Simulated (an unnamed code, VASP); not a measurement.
# CaSe: VASP beside the unnamed code

Aim: how closely do two programs agree when they are given the same cell, functional and k mesh? The cell is taken from a series of VASP runs on this material, whose earlier steps may have relaxed, scaled or displaced it; both programs get it as it stands.

Main program and level: unnamed code; plane waves, with VASP 6.6.1 beside it; relaxation of cell and atoms at r2SCAN.

## 1. The structure

It takes space group Fm-3m (No. 225, cubic). Conventional cell: a = 5.971 Å, b = 5.971 Å, c = 5.971 Å, α = 90.00°, β = 90.00°, γ = 90.00°. Se has 6 Ca at 2.99 Å nearest. Nearest to Ca lie 6 Se at 2.99 Å. Farther neighbours and most contacts between anions are not listed.

Structure file:

```xyz
2
Lattice="0.0000 2.9853 2.9853 2.9853 0.0000 2.9853 2.9853 2.9853 0.0000" Properties=species:S:1:pos:R:3 pbc="T T T"
Se    2.9853    2.9853    2.9853
Ca    0.0000    0.0000    0.0000
```

## 2. VASP: relaxation of cell and atoms, r2SCAN

The relaxed volume is the usual yardstick between codes: its relative difference is about their pressure difference at one cell divided by the bulk modulus.

Lines of VASP's logs that name or quote its potential files are left out.

Input file INCAR:

```
SYSTEM = CaSe
PREC = Accurate
ENCUT = 450
EDIFF = 1E-06
NELM = 100
ISMEAR = 0
SIGMA = 0.03
LREAL = .FALSE.
ALGO = Normal
METAGGA = R2SCAN
LASPH = .TRUE.
NBANDS = 14
LORBIT = 11
LWAVE = .FALSE.
LCHARG = .FALSE.
KPAR = 4
IBRION = 2
NSW = 50
ISIF = 3
EDIFFG = -0.006
```

Input file POSCAR:

```
CaSe
1.0
    0.0000000000      2.9852692303      2.9852692303
    2.9852692303      0.0000000000      2.9852692303
    2.9852692303      2.9852692303      0.0000000000
Se Ca
1 1
Direct
    0.5000000000      0.5000000000      0.5000000000
    0.0000000000      0.0000000000      0.0000000000
```

Input file KPOINTS:

```
Automatic mesh
0
Gamma
6 6 6
0 0 0
```

The projector-augmented-wave data sets are Se and Ca_sv (PBE family, release 64).

The run is started by

```sh
mpirun -np 4 vasp_std
```

Numbers of over 12 decimals in the logs are rounded to 6 here.

Output:

```text
[banner, memory and clock lines left out]
running    4 mpi-ranks, on    1 nodes
 distrk:  each k-point on    1 cores,    4 groups
 distr:  one band on    1 cores,    1 groups

 POSCAR found type information on POSCAR SeCa
 POSCAR found :  2 types and       2 ions
|                                                                             |
|               ----> ADVICE to this user running VASP <----                  |
|                                                                             |
|     You enforced a specific xc type in the INCAR file but a different       |
|     [... a line on the potential file left out ...]
|     I HOPE YOU KNOW WHAT YOU ARE DOING!                                     |
|                                                                             |

 LDA part: xc-table for (None), standard interpolation
 POSCAR, INCAR and KPOINTS ok, starting setup
 FFT: planning ... GRIDC
 FFT: planning ... GRID_SOFT
 FFT: planning ... GRID
 WAVECAR not read
 entering main loop
       N       E                     dE             d eps       ncg     rms          rms(c)
DAV:   1     0.894056605077E+02    0.89406E+02   -0.71244E+03   448   0.967E+02
DAV:   2    -0.236793149211E+02   -0.11308E+03   -0.10809E+03   550   0.254E+02
DAV:   3    -0.286213764474E+02   -0.49421E+01   -0.48873E+01   616   0.505E+01
DAV:   4    -0.289228161130E+02   -0.30144E+00   -0.30009E+00   624   0.997E+00
DAV:   5    -0.289277555138E+02   -0.49394E-02   -0.49389E-02   606   0.122E+00    0.404E+00
DAV:   6    -0.259672682899E+02    0.29605E+01   -0.15821E+00   662   0.109E+01    0.306E+00
DAV:   7    -0.259832976119E+02   -0.16029E-01   -0.39932E-01   538   0.369E+00    0.684E-01
DAV:   8    -0.259741634802E+02    0.91341E-02   -0.38009E-02   508   0.110E+00    0.560E-01
DAV:   9    -0.259761703199E+02   -0.20068E-02   -0.37156E-03   472   0.658E-01    0.163E-01
DAV:  10    -0.259761789020E+02   -0.85821E-05   -0.81662E-05   658   0.695E-02    0.107E-01
DAV:  11    -0.259761932086E+02   -0.14307E-04   -0.11959E-04   662   0.966E-02    0.349E-02
DAV:  12    -0.259761981333E+02   -0.49246E-05   -0.36265E-06   542   0.166E-02    0.201E-02
DAV:  13    -0.259762042426E+02   -0.61093E-05   -0.43219E-06   562   0.229E-02    0.225E-03
DAV:  14    -0.259762040063E+02    0.23629E-06   -0.14730E-07   236   0.409E-03
   1 F= -.25976204E+02 E0= -.25976204E+02  d E =-.259762E+02
 curvature:   0.00 expect dE= 0.000E+00 dE for cont linesearch  0.000E+00
 trial: gam= 0.00000 g(F)=  0.123E-60 g(S)=  0.383E-02 ort = 0.000E+00 (trialstep = 0.100E+01)
 search vector abs. value=  0.383E-02
 bond charge predicted
       N       E                     dE             d eps       ncg     rms          rms(c)
DAV:   1    -0.259994771663E+02   -0.23273E-01   -0.64946E-01   508   0.775E+00    0.868E-01
DAV:   2    -0.259826364690E+02    0.16841E-01   -0.42611E-02   548   0.191E+00    0.456E-01
DAV:   3    -0.259774100585E+02    0.52264E-02   -0.24340E-02   770   0.130E+00    0.172E-01
DAV:   4    -0.259774904225E+02   -0.80364E-04   -0.42427E-04   522   0.223E-01    0.100E-01
DAV:   5    -0.259777177854E+02   -0.22736E-03   -0.32234E-04   774   0.119E-01    0.122E-02
DAV:   6    -0.259777114008E+02    0.63846E-05   -0.81965E-06   602   0.293E-02    0.622E-03
DAV:   7    -0.259777076179E+02    0.37829E-05   -0.56370E-06   622   0.229E-02    0.119E-03
DAV:   8    -0.259777074133E+02    0.20452E-06   -0.10895E-07   254   0.352E-03
   2 F= -.25977707E+02 E0= -.25977707E+02  d E =-.150341E-02
 trial-energy change:   -0.001503  1 .order   -0.001478   -0.003826    0.000871
 step:   0.8195(harm=  0.8146)  dis= 0.00000  next Energy=   -25.977786 (dE=-0.158E-02)
 bond charge predicted
       N       E                     dE             d eps       ncg     rms          rms(c)
DAV:   1    -0.259784912839E+02   -0.78367E-03   -0.21218E-02   514   0.141E+00    0.154E-01
DAV:   2    -0.259779541379E+02    0.53715E-03   -0.13959E-03   556   0.341E-01    0.830E-02
DAV:   3    -0.259777911932E+02    0.16294E-03   -0.82689E-04   770   0.238E-01    0.318E-02
DAV:   4    -0.259777882629E+02    0.29303E-05   -0.14834E-05   528   0.418E-02    0.183E-02
DAV:   5    -0.259777840211E+02    0.42417E-05   -0.10165E-05   782   0.233E-02    0.246E-03
DAV:   6    -0.259777845454E+02   -0.52422E-06   -0.24400E-07   284   0.558E-03
   3 F= -.25977785E+02 E0= -.25977785E+02  d E =-.158054E-02
 curvature:  -0.41 expect dE=-0.214E-06 dE for cont linesearch -0.214E-06
 trial: gam= 0.00000 g(F)=  0.250E-62 g(S)=  0.525E-06 ort =-0.448E-04 (trialstep = 0.964E+00)
 search vector abs. value=  0.525E-06
 reached required accuracy - stopping structural energy minimisation
```

From OUTCAR (step 2):

```text
ion  position               nearest neighbor table
   1  0.500  0.500  0.500-
   2  0.000  0.000  0.000-

  LATTYP: Found a face centered cubic cell.
 ALAT       =     5.9705384606

 Subroutine GETGRP returns: Found 48 space group operations
 (whereof 48 operations were pure point group operations)

The static configuration has the point symmetry O_h .

 Found     16 irreducible k-points:

   k-points           NKPTS =     16   k-points in BZ     NKDIM =     16   number of bands    NBANDS=     14

   dimension x,y,z NGX =    30 NGY =   30 NGZ =   30
   dimension x,y,z NGXF=    60 NGYF=   60 NGZF=   60

   ENCUT  =  450.0 eV  33.07 Ry    5.75 a.u.   7.30  7.30  7.30*2*pi/ulx,y,z

   NELECT =      16.0000    total number of electrons

 k-points in reciprocal lattice and weights: Automatic mesh
   0.00000000  0.00000000  0.00000000       0.005
   0.16666667  0.00000000  0.00000000       0.037
   0.33333333  0.00000000  0.00000000       0.037
   0.50000000  0.00000000  0.00000000       0.019
   0.16666667  0.16666667  0.00000000       0.028
   0.33333333  0.16666667  0.00000000       0.111
   0.50000000  0.16666667  0.00000000       0.111
  -0.33333333  0.16666667  0.00000000       0.111
  -0.16666667  0.16666667  0.00000000       0.056
[...]
-0.33333333  0.33333333  0.16666667       0.111
  -0.33333333  0.50000000  0.16666667       0.056

 average (electrostatic) potential at core
       1 -58.5481       2 -50.2767

 E-fermi :   2.2898

 k-point     1 :       0.0000    0.0000    0.0000
  band No.  band energies     occupation
    ...
      4     -19.3647      2.00000
      5     -10.0576      2.00000
      6       2.0862      2.00000
      7       2.0862      2.00000
      8       2.0862      2.00000
      9       6.1407      0.00000
     10       6.3167      0.00000
     11       6.3167      0.00000
     12       6.3167      0.00000
     13       6.9021      0.00000
    ...

 k-point     2 :       0.1667    0.0000    0.0000
  band No.  band energies     occupation
    ...
      4     -19.3665      2.00000
      5      -9.8975      2.00000
      6       0.9642      2.00000
      7       1.7186      2.00000
      8       1.7186      2.00000
      9       6.2855      0.00000
     10       6.6806      0.00000
     11       6.6806      0.00000
     12       7.5219      0.00000
     13       7.5884      0.00000
    ...

 k-point     3 :       0.3333    0.0000    0.0000
  band No.  band energies     occupation
    ...
      4     -19.3698      2.00000
      5      -9.5512      2.00000
      6      -0.5292      2.00000
      7       1.1566      2.00000
      8       1.1567      2.00000
      9       6.5974      0.00000
     10       7.5249      0.00000
     11       7.5249      0.00000
     12       8.7904      0.00000
     13       9.0548      0.00000
    ...

  Total        0.0026941      0.0026941      0.0026941      0.0000000     -0.0000000     -0.0000000
  in kB        0.0822397      0.0822397      0.0822397      0.0000000     -0.0000000     -0.0000000
  external PRESSURE =       0.0822397 kB  Pullay stress =       0.0000000 kB

  energy-cutoff  :      450.00
  volume of cell :       52.49
      direct lattice vectors                 reciprocal lattice vectors
     0.000000000  2.971700478  2.971700478    -0.168253834  0.168253834  0.168253834
     2.971700478  0.000000000  2.971700478     0.168253834 -0.168253834  0.168253834
     2.971700478  2.971700478 -0.000000000     0.168253834  0.168253834 -0.168253834

 POSITION                                       TOTAL-FORCE (eV/Angst)
 -----------------------------------------------------------------------------------
      2.97170      2.97170      2.97170         0.000000      0.000000     -0.000000
      0.00000      0.00000      0.00000         0.000000     -0.000000      0.000000
 -----------------------------------------------------------------------------------
    total drift:                               -0.000000      0.000000      0.000000

  FREE ENERGIE OF THE ION-ELECTRON SYSTEM (eV)
  ---------------------------------------------------
  free  energy   TOTEN  =       -25.9777845454 eV

  energy  without entropy=      -25.9777845454  energy(sigma->0) =      -25.97778455

 reached required accuracy - stopping structural energy minimisation

 total charge
# of ion       s       p       d       tot
------------------------------------------
    1        1.424   2.550   0.004   3.979
    2        2.027   5.854   0.214   8.095
--------------------------------------------------
tot          3.451   8.404   0.218  12.074

[... 3 further parts left out ...]
```

CONTCAR:

```
CaSe
   1.00000000000000
     0.0000000000000000    2.9717004778239628    2.9717004778239628
     2.9717004778239628    0.0000000000000000    2.9717004778239628
     2.9717004778239628    2.9717004778239628   -0.0000000000000000
  Se              Ca
     1     1
Direct
     0.5000000000000000    0.5000000000000000    0.5000000000000000
     0.0000000000000000    0.0000000000000000    0.0000000000000000
```

## 3. The unnamed code: relaxation of cell and atoms, r2SCAN

The unnamed code runs on its default PAW (the set named soft_2) files.

The same cell, functional, mesh and smearing now go to the unnamed code, which takes its cutoff from its data sets.

Input file input.yaml:

```yaml
crystal:
  lattice:
    - [0.0, 2.9852692303, 2.9852692303]
    - [2.9852692303, 0.0, 2.9852692303]
    - [2.9852692303, 2.9852692303, 0.0]
  atoms:
    - { symbol: Se, position: [0.5, 0.5, 0.5] }
    - { symbol: Ca, position: [0.0, 0.0, 0.0] }
hamiltonian:
  xc: r2scan
  pseudopotentials: { kind: paw }
kpoints:
  mp_grid: { grid: [6, 6, 6] }
scf:
  occupations: { method: gaussian, width: 0.03 }
relax:
  f_tol: 0.01
  max_steps: 60
  cell: { stress_tol: 0.05 }
output:
  forces: true
  stress: true
```

The run is started by

```sh
dft run input.yaml --threads 4 --pin off --max-ram 9216MiB --backend cpu --events-out ev --progress --plain --runs-dir out
```

Output:

```text
Engine: dft, x86_64-unknown-linux-gnu
Pseudopotentials: kind: paw
Pseudopotential: Se, paw, valence charge 16, recommended cutoff 500 eV (meta_gga), Se.paw
Pseudopotential: Ca, paw, valence charge 10, recommended cutoff 500 eV (meta_gga), Ca.paw
Functional definition: r2SCAN
  parameter k0 = 0.174
  parameter k1 = 0.065
  parameter a1 = 4.9479
  exchange = r2scan_x(k0 = k0, k1 = k1, a1 = a1)
  correlation = r2scan_c
Crystal: 2 atoms, lattice volume = 53.208 Å³
Basis set: ecut = 500 eV, 1363 PW (Γ), exchange–correlation on 128×128×128 points (64 copies of the dense FFT grid, shifted against one another)
Bands: 17, of which v1, the nominal top of the filled ones, is band 13 counted from 1 (12 counted from 0)
Symmetry: 48 space group operations
Space group: Fm-3m (ITA 225), of the structure as read, at distance tolerance 3.8e-5 Å
k-points: 16 of 216
Non-local potential: Se, projectors of the file, l = 0: 2, l = 1: 2, l = 2: 3, l = 3: 1
Non-local potential: Ca, projectors of the file, l = 0: 3, l = 1: 2, l = 2: 2
PAW form: soft (Blöchl's): semilocal exchange-correlation on the pseudo side does not see the compensation charge
PAW frozen core: Se, regenerated for the run's functional (the file was generated under x = pbe(κ = 0.804, μ = 0.219515), c = pbe(β = 0.066725))
PAW frozen core: Ca, regenerated for the run's functional (the file was generated under x = pbe(κ = 0.804, μ = 0.219515), c = pbe(β = 0.066725))
PAW one-centre angular grid: Se, 590 points (default); XC on 160 Gauss nodes
PAW one-centre angular grid: Ca, 302 points (default); XC on 160 Gauss nodes
Initial density: superposition of atomic densities (neutral atoms: chi_scale 0, normalization atom), corrected by the library's trained network
Initial wavefunctions: pseudopotential atomic-orbital guess
Functional: x = r2scan, c = r2scan; τ floored in thin density (d = 2e-4 eV/Å³)
SCF iter   1: F=—  HF=-7304.412067 eV  |F-HF|=—  |Δ(HF+E_count)|=         —  Δρ=5.64e-3  dr2=2.59e-2  dr2_τ=8.53e-3  ethr=1.77e-3  ⟨swp⟩=7.4  Hψ=1625  notcnv=0
preconditioner: auto → none  [insulator: Δε(μ)=2.687 eV  Ē_g=9.677 eV  σ=0.030 eV  W_gap=1.00  n_scr=14 (ndim 8)  ℏωp=14.4 eV  f_vac=0.001  D(μ)=0.00/eV (n_scr^D=0)  ε∞_Penn≈3.2]
SCF iter   2: F=—  HF=-7304.445671 eV  |F-HF|=—  |Δ(HF+E_count)|=   3.36e-2  Δρ=1.84e-3  dr2=1.05e-3  dr2_τ=4.28e-4  ethr=9.97e-5  ⟨swp⟩=3.8  Hψ=704  notcnv=0
SCF iter   3: F=—  HF=-7304.445713 eV  |F-HF|=—  |Δ(HF+E_count)|=   4.26e-5  Δρ=8.70e-4  dr2=1.94e-4  dr2_τ=1.77e-5  ethr=4.04e-6  ⟨swp⟩=2.0  Hψ=485  notcnv=0
SCF iter   4: F=—  HF=-7304.445821 eV  |F-HF|=—  |Δ(HF+E_count)|=   1.08e-4  Δρ=2.65e-4  dr2=1.91e-5  dr2_τ=3.97e-6  ethr=7.47e-7  ⟨swp⟩=2.0  Hψ=400  notcnv=0
SCF iter   5: F=—  HF=-7304.445823 eV  |F-HF|=—  |Δ(HF+E_count)|=   2.34e-6  Δρ=3.73e-5  dr2=4.02e-7  dr2_τ=3.84e-8  ethr=7.33e-8  ⟨swp⟩=3.0  Hψ=510  notcnv=0
SCF iter   6: F=-7304.445823 eV  HF=-7304.445824 eV  |F-HF|=1.11e-8  |Δ(HF+E_count)|=   5.62e-8  Δρ=4.26e-6  dr2=8.47e-9  dr2_τ=8.92e-10  ethr=3.85e-10  ⟨swp⟩=4.4  Hψ=882  notcnv=0
SCF 1 converged in 6 iterations: F = -7304.445823 eV  dr2 = 8.47e-9
  greatest PAW one-centre occupation: 1.000 electrons in one spin orbital (limit 2), on the Se atom at site 0 (counted from 0), in its partial waves of l = 2
relax step   1: F+E_penalty+E_count = -7304.44582349 eV  Δ(F+E_penalty+E_count) = +0.000e0 eV  max|allowed force component| = 1.532e-29 eV/Å  Δτ_max = 0.0000 Å  P = -0.901 GPa  Ω = 53.208 Å³  (6 SCF iters, dr2 threshold 1.00e-7 eV, accepted)
[...]
relax step   2: F+E_penalty+E_count = -7304.44820973 eV  Δ(F+E_penalty+E_count) = -2.386e-3 eV  max|allowed force component| = 6.640e-30 eV/Å  Δτ_max = 0.0000 Å  P = +0.370 GPa  Ω = 51.896 Å³  energy of the carried Pulay correction = +9.949e-5 eV  (5 SCF iters, dr2 threshold 2.00e-7 eV, accepted)
[...]
relax step   3: F+E_penalty+E_count = -7304.44859960 eV  Δ(F+E_penalty+E_count) = -3.899e-4 eV  max|allowed force component| = 7.757e-30 eV/Å  Δτ_max = 0.0000 Å  P = -0.011 GPa  Ω = 52.271 Å³  energy of the carried Pulay correction = +7.077e-5 eV  (4 SCF iters, dr2 threshold 2.00e-7 eV, accepted)
[...]
relax step   4: F+E_penalty+E_count = -7304.44853456 eV  Δ(F+E_penalty+E_count) = +6.504e-5 eV  max|allowed force component| = 5.851e-30 eV/Å  Δτ_max = 0.0000 Å  P = -0.011 GPa  Ω = 52.271 Å³  stress off target by 1.11e-2 GPa  SCF on the basis re-selected at this cell (its energy is not comparable with the rows above)  (5 SCF iters)
basis re-selected at this cell: Δ(F+E_penalty+E_count) = +6.504e-5 eV, ΔP = -0.000 GPa vs the last step (what re-selecting the basis moved, of the pressure what is left beyond the Pulay correction that the steps carried, after the strain that the cell walked since its last selection, with what the two solves' SCF thresholds leave and, on support functions, any second-order correction that the steps lacked; it is no m [...]
SCF converged after 5 iterations
Free energy (F): -7304.448535 eV
Harris-Foulkes:  -7304.448535 eV  (|F-HF|=5.46e-12)
Internal energy: -7304.448535 eV  (E = F + TS)
E sigma→0 (E₀):  -7304.448535 eV
Fermi energy:    7.957600 eV
--- Per-component energies (eV) ---
  E_band       = -535.007607
  E_kinetic    = 398.437460
  E_local      = -3217.232828  (includes V_loc(G=0)·N_el)
  E_nonlocal   = -533.373821
  E_hartree    = 1477.691770
  E_xc         = -236.839879
  E_vxc        = -301.806201  (∫ρ·V_xc dr)
  E_paw        = -2788.171786  (= ΣΔE_a)
  E_vpaw       = 146.804483  (= ΣTr[D̂ρ^β])
  E_aug_tail   = -0.000208  (compensation charges beyond the density's cutoff)
  E_vtau       = 16.779951  (kinetic-family band-sum trace: ∫τ·v_τ [+ j·A + Jᵃ·Aᵃ] dr)
  E_ewald      = -2402.973808
  E_core_change = -1.985436  (= ΣΔE_core)
  E_smearing   = -0.000000  (= −TS)
  E_closure    = -0.000000  (closes the sum)
  Σ components = -7304.448535   (vs F -7304.448535, Δ=0.00e0)
--- Forces (eV/Å), atoms counted from 1 ---
  atom   1  Se     0.00000000     0.00000000     0.00000000
  atom   2  Ca    -0.00000000    -0.00000000    -0.00000000
  max |Σ_I F_I| component: 9.33e-30 eV/Å
--- Stress (GPa, compression-positive) ---
       -0.011126      -0.000000      -0.000000
       -0.000000      -0.011126      -0.000000
       -0.000000      -0.000000      -0.011126
  P = ⅓ Tr σ = -0.0111 GPa (-0.111 kbar)
--- Relaxed structure (3 steps of the walk, 3 accepted, 1 SCFs on fresh bases) ---
  F+E_penalty+E_count = -7304.44853456 eV   max|allowed force component| = 5.851e-30 eV/Å   (the final SCF, on the basis selected at the relaxed cell)
  cell:  # Å, volume = 52.2712 Å³
    - [0, 2.967638, 2.967638]
    - [2.967638, 0, 2.967638]
    - [2.967638, 2.967638, 0]
  atoms:
    - { symbol: Se, position: [0.5, 0.5, 0.5] }
    - { symbol: Ca, position: [0, 0, 0] }
```

Wall time 4.7 s (4 threads of Intel Xeon Platinum 8488C (Sapphire Rapids), shared host); peak memory 0.55 GiB.

## 4. Comparison

Known differences besides the potentials themselves: VASP keeps PBE cores, the unnamed code makes them for the functional; both relaxations stop at a tolerance, which leaves soft axes loose, and VASP keeps its plane-wave basis; the data sets hold 26 valence electrons in the unnamed code (default PAW (the set named soft_2) files) and 16 in VASP; the cutoff is 500 eV in the unnamed code and 450 eV in VASP; the unnamed code adds a Pulay correction to the stress that steers its cell, VASP none. Total energies have different zeros and are not compared.

Both answers:

```csv
quantity,unnamed code,VASP,difference
volume (Å³),52.27,52.49,-0.41 %
"edge a after relaxation, in the typed setting (Å)",4.197,4.203,-0.14 %
```

The walks stopped with -0.01 GPa left in the unnamed code and 0.01 GPa in VASP; each walk ends within a tolerance, so the volume difference is uncertain by about these residues over the bulk modulus, most in soft cells.

## 5. Summary of results

| Item | Value |
| --- | --- |
| difference in volume (relaxation of cell and atoms, r2SCAN) | -0.41 % |

The difference in volume is -0.41 % (relaxation of cell and atoms, r2SCAN), within the 1.2 % picked in this series as the mark of a large difference, as far as the stopping tolerances let one tell. Such differences can come from data sets, numerical settings and the points named under the comparisons, not from the functional's error against experiment.

[Lines on the potential files, build, host, timing and source positions are cut from VASP's logs without a mark.]

[Logs are printed without paths, hosts, clocks, repeated set-up lines and the standing remarks that a program may print on its own settings, such as how far it seeks lower states.]

[Hosts, paths, dates, database ids (printed as entryN), source tags and the programs' standing remarks are cut or masked in the printed files.]
